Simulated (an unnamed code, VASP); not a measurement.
# Sb (Antimony) in two plane-wave programs, part 2 of 2

One calculation is typed for both programs; each brings its own data sets. How far apart do they land? The structure shown comes from an earlier run, which isn't shown and may have moved the atoms alone.

VASP 6.6.1 and the unnamed code.

So far: Starting point; the unnamed code: elastic constants, LDA.

## Step 3: VASP: elastic constants, LDA

Level of this step: LDA; plane waves and PAW (Sb) (VASP).

The same cell, functional (in two slightly different forms), mesh and smearing now go to VASP, with its own data sets.

Lines of VASP's logs that name or quote its potential files are left out.

INCAR reads:

```
SYSTEM = Sb
PREC = Accurate
ENCUT = 500
EDIFF = 1E-08
NELM = 120
ISMEAR = 0
SIGMA = 0.1
LREAL = .FALSE.
ALGO = Normal
GGA = PW92
NBANDS = 11
LORBIT = 11
LWAVE = .FALSE.
LCHARG = .FALSE.
ISIF = 3
IBRION = 6
NFREE = 2
POTIM = 0.015
NSW = 1
LASPH = .TRUE.
GGA_COMPAT = .FALSE.
KPAR = 2
```

POSCAR reads:

```
Sb
1.0
    2.1434099587      1.2374983167      3.7222893165
   -2.1434099587      1.2374983167      3.7222893165
    0.0000000000     -2.4749966333      3.7222893165
Sb
2
Direct
    0.2348811211      0.2348811211      0.2348811211
    0.7651188789      0.7651188789      0.7651188789
```

KPOINTS reads:

```
Automatic mesh
0
Gamma
12 12 12
0 0 0
```

The projector-augmented-wave data sets are Sb (LDA family, release 64).

The run is started by

```console
$ mpirun -np 2 vasp_std
```

Numbers of over 12 decimals in the logs are rounded to 6 here.

The program printed:

```text
[banner, memory and clock lines left out]
running    2 mpi-ranks, on    1 nodes
 distrk:  each k-point on    1 cores,    2 groups
 distr:  one band on    1 cores,    1 groups

 POSCAR found type information on POSCAR Sb
 POSCAR found :  1 types and       2 ions
|                                                                             |
|               ----> ADVICE to this user running VASP <----                  |
|                                                                             |
|     You enforced a specific xc type in the INCAR file but a different       |
|     [... a line on the potential file left out ...]
|     I HOPE YOU KNOW WHAT YOU ARE DOING!                                     |
|                                                                             |

 LDA part: xc-table for (Slater(with rela. corr.)+PW92), standard interpolation
 POSCAR, INCAR and KPOINTS ok, starting setup
 FFT: planning ... GRIDC
 FFT: planning ... GRID_SOFT
 FFT: planning ... GRID
 WAVECAR not read
 entering main loop
       N       E                     dE             d eps       ncg     rms          rms(c)
DAV:   1     0.359709855611E+02    0.35971E+02   -0.34971E+03  4158   0.694E+02
DAV:   2    -0.762054252289E+01   -0.43592E+02   -0.42399E+02  5677   0.113E+02
DAV:   3    -0.962479231270E+01   -0.20042E+01   -0.19892E+01  5066   0.278E+01
DAV:   4    -0.964258131326E+01   -0.17789E-01   -0.17786E-01  4683   0.317E+00
DAV:   5    -0.964280163013E+01   -0.22032E-03   -0.22031E-03  4903   0.389E-01    0.318E+00
DAV:   6    -0.962619044515E+01    0.16611E-01   -0.38756E-03  4653   0.334E-01    0.190E+00
DAV:   7    -0.961694346779E+01    0.92470E-02   -0.82715E-03  4566   0.484E-01    0.543E-02
DAV:   8    -0.961695399408E+01   -0.10526E-04   -0.22428E-04  4671   0.107E-01    0.180E-02
DAV:   9    -0.961695809760E+01   -0.41035E-05   -0.15716E-05  4761   0.243E-02    0.657E-03
DAV:  10    -0.961695773412E+01    0.36349E-06   -0.17440E-06  4668   0.733E-03    0.104E-03
DAV:  11    -0.961695777162E+01   -0.37498E-07   -0.16393E-07  4749   0.245E-03    0.362E-04
DAV:  12    -0.961695777159E+01    0.27683E-10   -0.10454E-08  2865   0.562E-04
   1 F= -.96169578E+01 E0= -.96166350E+01  d E =-.645572E-03
[... from here on, the cycles between the ionic steps are left out ...]
   2 F= -.96123441E+01 E0= -.96120207E+01  d E =-.646838E-03
   3 F= -.96120570E+01 E0= -.96115767E+01  d E =-.960745E-03
   7 F= -.96176027E+01 E0= -.96173374E+01  d E =-.530583E-03
   8 F= -.96153312E+01 E0= -.96149728E+01  d E =-.716730E-03
   9 F= -.96153312E+01 E0= -.96149728E+01  d E =-.716753E-03
  10 F= -.96144072E+01 E0= -.96140478E+01  d E =-.718846E-03
  11 F= -.96143862E+01 E0= -.96140299E+01  d E =-.712590E-03
  12 F= -.96143671E+01 E0= -.96140078E+01  d E =-.718773E-03
  13 F= -.96143671E+01 E0= -.96140078E+01  d E =-.718771E-03
  14 F= -.96166842E+01 E0= -.96163621E+01  d E =-.644219E-03
  15 F= -.96166842E+01 E0= -.96163620E+01  d E =-.644219E-03
  16 F= -.96173665E+01 E0= -.96169647E+01  d E =-.803426E-03
 Finite differences progress:
  Degree of freedom:   8/  8
  Displacement:        1/  2
  Total:              15/ 16
 bond charge predicted
       N       E                     dE             d eps       ncg     rms          rms(c)
DAV:   1    -0.961501102633E+01    0.23554E-02   -0.24718E-01  4218   0.283E+00    0.113E-01
DAV:   2    -0.961547481175E+01   -0.46379E-03   -0.60185E-03  4721   0.581E-01    0.354E-02
DAV:   3    -0.961545214580E+01    0.22666E-04   -0.10191E-04  4777   0.747E-02    0.165E-02
DAV:   4    -0.961544854517E+01    0.36006E-05   -0.12368E-05  4730   0.192E-02    0.526E-03
DAV:   5    -0.961544845353E+01    0.91640E-07   -0.88467E-07  4704   0.605E-03    0.823E-04
DAV:   6    -0.961544845250E+01    0.10357E-08   -0.46789E-08  4728   0.140E-03
  17 F= -.96154485E+01 E0= -.96151743E+01  d E =-.548355E-03
 Finite differences progress:
  Degree of freedom:   8/  8
  Displacement:        2/  2
  Total:              16/ 16
```

Parts of OUTCAR (step 3):

```text
ion  position               nearest neighbor table
   1  0.235  0.235  0.235-   2 2.91   2 2.91   2 2.91   2 3.31   2 3.31   2 3.31
   2  0.765  0.765  0.765-   1 2.91   1 2.91   1 2.91   1 3.31   1 3.31   1 3.31

  LATTYP: Found a trigonal (rhomboedric) cell.
 ALAT       =     4.4700163412
 COS(alpha) =     0.5401435710

 Subroutine GETGRP returns: Found 12 space group operations
 (whereof 12 operations were pure point group operations)

The static configuration has the point symmetry D_3d.

 Found    189 irreducible k-points:

   k-points           NKPTS =    189   k-points in BZ     NKDIM =    189   number of bands    NBANDS=     11

   dimension x,y,z NGX =    36 NGY =   36 NGZ =   36
   dimension x,y,z NGXF=    72 NGYF=   72 NGZF=   72

   ENCUT  =  500.0 eV  36.75 Ry    6.06 a.u.   8.15  8.15  8.15*2*pi/ulx,y,z

   NELECT =      10.0000    total number of electrons

 k-points in reciprocal lattice and weights: Automatic mesh
   0.00000000  0.00000000  0.00000000       0.001
   0.08333333 -0.00000000  0.00000000       0.003
   0.16666667 -0.00000000  0.00000000       0.003
   0.25000000 -0.00000000 -0.00000000       0.003
   0.33333333 -0.00000000  0.00000000       0.003
   0.41666667 -0.00000000  0.00000000       0.003
   0.50000000 -0.00000000 -0.00000000       0.002
   0.08333333  0.08333333  0.00000000       0.003
   0.16666667  0.08333333 -0.00000000       0.007
[...]
-0.41666667  0.50000000  0.41666667       0.003
   0.50000000  0.50000000  0.50000000       0.001

 average (electrostatic) potential at core
       1 -86.5447       2 -86.5447

 E-fermi :   7.3715

 k-point     1 :       0.0000    0.0000    0.0000
  band No.  band energies     occupation
      1      -5.4862      2.00000
      2       2.6000      2.00000
      3       5.3013      2.00000
      4       5.5653      2.00000
      5       5.5653      2.00000
      6       9.5143      0.00000
      7      10.1116      0.00000
      8      10.1116      0.00000
      9      12.4299      0.00000
     10      12.4299      0.00000
    ...

 k-point     2 :       0.0833   -0.0000    0.0000
  band No.  band energies     occupation
      1      -5.4082      2.00000
      2       2.2316      2.00000
      3       5.3350      2.00000
      4       5.5484      2.00000
      5       5.7112      2.00000
      6       9.4765      0.00000
      7       9.8934      0.00000
      8       9.9173      0.00000
      9      12.0799      0.00000
     10      12.4092      0.00000
    ...

 k-point     3 :       0.1667   -0.0000    0.0000
  band No.  band energies     occupation
      1      -5.1752      2.00000
      2       1.3760      2.00000
      3       5.3506      2.00000
      4       5.5095      2.00000
      5       6.0340      2.00000
      6       9.1932      0.00000
      7       9.3834      0.00000
      8       9.4176      0.00000
      9      11.8904      0.00000
     10      12.4164      0.00000
    ...

  Total        0.0696201      0.0696201     -0.1599072      0.0000000     -0.0000000      0.0000000
  in kB        1.8829298      1.8829298     -4.3248129      0.0000000     -0.0000000      0.0000000
  external PRESSURE =      -0.1863178 kB  Pullay stress =       0.0000000 kB

  energy-cutoff  :      500.00
  volume of cell :       59.24
      direct lattice vectors                 reciprocal lattice vectors
     2.143409959  1.237498317  3.722289316     0.233273153  0.134680318  0.089550625
    -2.143409959  1.237498317  3.722289316    -0.233273153  0.134680318  0.089550625
     0.000000000 -2.474996633  3.722289316     0.000000000 -0.269360636  0.089550625

 POSITION                                       TOTAL-FORCE (eV/Angst)
 -----------------------------------------------------------------------------------
      0.00000      0.00000      2.60789         0.000000      0.000000      0.138437
      0.00000      0.00000      8.54398         0.000000     -0.000000     -0.138437
 -----------------------------------------------------------------------------------
    total drift:                               -0.000000      0.000000      0.000136

  FREE ENERGIE OF THE ION-ELECTRON SYSTEM (eV)
  ---------------------------------------------------
  free  energy   TOTEN  =        -9.6154484525 eV

  energy  without entropy=       -9.6149000970  energy(sigma->0) =       -9.61517427

  SYMMETRIZED ELASTIC MODULI (kBar)
 Direction    XX          YY          ZZ          XY          YZ          ZX
 --------------------------------------------------------------------------------
 XX        1143.3582    360.5261    433.2439      0.0000   -295.7262      0.0000
 YY         360.5261   1143.3582    433.2439      0.0000    295.7262      0.0000
 ZZ         433.2439    433.2439    760.0438      0.0000      0.0000      0.0000
 XY           0.0000     -0.0000      0.0000    391.4161      0.0000   -295.7262
 YZ        -295.7262    295.7262      0.0000     -0.0000    618.6267      0.0000
 ZX           0.0000      0.0000      0.0000   -295.7262      0.0000    618.6267
 --------------------------------------------------------------------------------

 Eigenvectors and eigenvalues of the dynamical matrix
 ----------------------------------------------------

   1 f  =    4.429552 THz    27.831697 2PiTHz  147.753958 cm-1    18.319148 meV
             X         Y         Z           dx          dy          dz
      0.000000  0.000000  2.622886    -0.000000    0.000000    0.707107
      0.000000  0.000000  8.543981     0.000000   -0.000000   -0.707107

   2 f  =    3.126135 THz    19.642085 2PiTHz  104.276639 cm-1    12.928650 meV
             X         Y         Z           dx          dy          dz
      0.000000  0.000000  2.622886    -0.000000    0.707107   -0.000000
      0.000000  0.000000  8.543981     0.000000   -0.707107    0.000000

   3 f  =    3.126135 THz    19.642085 2PiTHz  104.276639 cm-1    12.928650 meV
             X         Y         Z           dx          dy          dz
      0.000000  0.000000  2.622886    -0.707107   -0.000000   -0.000000
      0.000000  0.000000  8.543981     0.707107   -0.000000   -0.000000

   4 f  =    0.000000 THz     0.000000 2PiTHz    0.000002 cm-1     0.000000 meV
             X         Y         Z           dx          dy          dz
      0.000000  0.000000  2.622886     0.079360   -0.647994    0.271672
      0.000000  0.000000  8.543981     0.079360   -0.647994    0.271672

   5 f  =    0.000000 THz     0.000000 2PiTHz    0.000001 cm-1     0.000000 meV
             X         Y         Z           dx          dy          dz
      0.000000  0.000000  2.622886     0.692490    0.025829   -0.140680
      0.000000  0.000000  8.543981     0.692490    0.025829   -0.140680

   6 f/i=    0.000000 THz     0.000000 2PiTHz    0.000001 cm-1     0.000000 meV
             X         Y         Z           dx          dy          dz
      0.000000  0.000000  2.622886     0.118996    0.281845    0.637498
      0.000000  0.000000  8.543981     0.118996    0.281845    0.637498

 ELASTIC MODULI CONTR FROM IONIC RELAXATION (kBar)
 Direction    XX          YY          ZZ          XY          YZ          ZX
 --------------------------------------------------------------------------------
 XX        -114.1553    -86.0553   -154.0031     -0.0000     52.8283      0.0000
 YY         -86.0553   -114.1553   -154.0031      0.0000    -52.8283     -0.0000
 ZZ        -154.0031   -154.0031   -236.9200      0.0000     -0.0000     -0.0000
 XY          -0.0000      0.0000      0.0000    -14.0500      0.0000     52.8283
 YZ          52.8283    -52.8283     -0.0000      0.0000   -198.6351     -0.0000
 ZX           0.0000     -0.0000     -0.0000     52.8283     -0.0000   -198.6351
 --------------------------------------------------------------------------------

 TOTAL ELASTIC MODULI (kBar)
 Direction    XX          YY          ZZ          XY          YZ          ZX
 --------------------------------------------------------------------------------
 XX        1029.2028    274.4708    279.2408     -0.0000   -242.8979      0.0000
 YY         274.4708   1029.2028    279.2408      0.0000    242.8979     -0.0000
 ZZ         279.2408    279.2408    523.1238      0.0000      0.0000     -0.0000
 XY          -0.0000      0.0000      0.0000    377.3660      0.0000   -242.8979
 YZ        -242.8979    242.8979      0.0000      0.0000    419.9916     -0.0000
 ZX           0.0000     -0.0000     -0.0000   -242.8979     -0.0000    419.9916
 --------------------------------------------------------------------------------

 total charge
# of ion       s       p       d       tot
------------------------------------------
    1        1.223   1.168   0.039   2.430
    2        1.223   1.168   0.039   2.430
--------------------------------------------------
tot          2.446   2.335   0.079   4.860

[... 3 further parts left out ...]
```

CONTCAR:

```
Sb
   1.00000000000000
     2.1434099587000000    1.2374983167000000    3.7222893164999999
    -2.1434099587000000    1.2374983167000000    3.7222893164999999
     0.0000000000000000   -2.4749966333000000    3.7222893164999999
  Sb
     2
Direct
     0.2335378617306223    0.2335378617306223    0.2335378617305680
     0.7651188788999974    0.7651188788999974    0.7651188788999974
```

Levels, forces or a CONTCAR printed for this step are those of its last displaced cell, not of the structure at rest.

## Step 4: Differences

Known differences besides the potentials themselves: the data sets hold 30 valence electrons in the unnamed code (on its default PAW (the set named soft_2) files) and 10 in VASP; the cutoff is 420 eV in the unnamed code and 500 eV in VASP; VASP's log shows a relativistic correction to its local exchange, the unnamed code's none; VASP takes each elastic constant from one size of strain, the unnamed code from those that its log lists. Total energies have different zeros and are not compared.

The two programs side by side:

| quantity | unnamed code | VASP | difference |
| --- | --- | --- | --- |
| C11 (GPa) | 102.5 | 102.9 | -0.38 % |
| C22 (GPa) | 102.5 | 102.9 | -0.38 % |
| C33 (GPa) | 49.9 | 52.3 | -4.60 % |
| C12 (GPa) | 26.8 | 27.4 | -2.38 % |
| C13 (GPa) | 26.6 | 27.9 | -4.55 % |
| C23 (GPa) | 26.6 | 27.9 | -4.55 % |
| C44 (GPa) | 41.4 | 42.0 | -1.34 % |
| C55 (GPa) | 41.4 | 42.0 | -1.34 % |
| C66 (GPa) | 37.9 | 37.7 | +0.33 % |

## Step 5: Results

```
difference in C33 (elastic constants, LDA) : -4.6 %
```

The difference in C33 is -4.6 % (elastic constants, LDA), within the 5 % picked in this series as the mark of a large difference. The data sets hold unlike numbers of valence electrons (30 in the unnamed code and 10 in VASP), so part of the differences may come from the potentials. How closely two codes agree says nothing of how well the functional describes the real material.

[Lines on the potential files, build, host, timing and source positions are cut from VASP's logs without a mark.]

[Logs are printed without paths, hosts, clocks, repeated set-up lines and the standing remarks that a program may print on its own settings, such as how far it seeks lower states.]

[Hosts, paths, dates, database ids (printed as entryN), source tags and the programs' standing remarks are cut or masked in the printed files.]

[VASP runs that did not converge can be left out without a line of their own.]
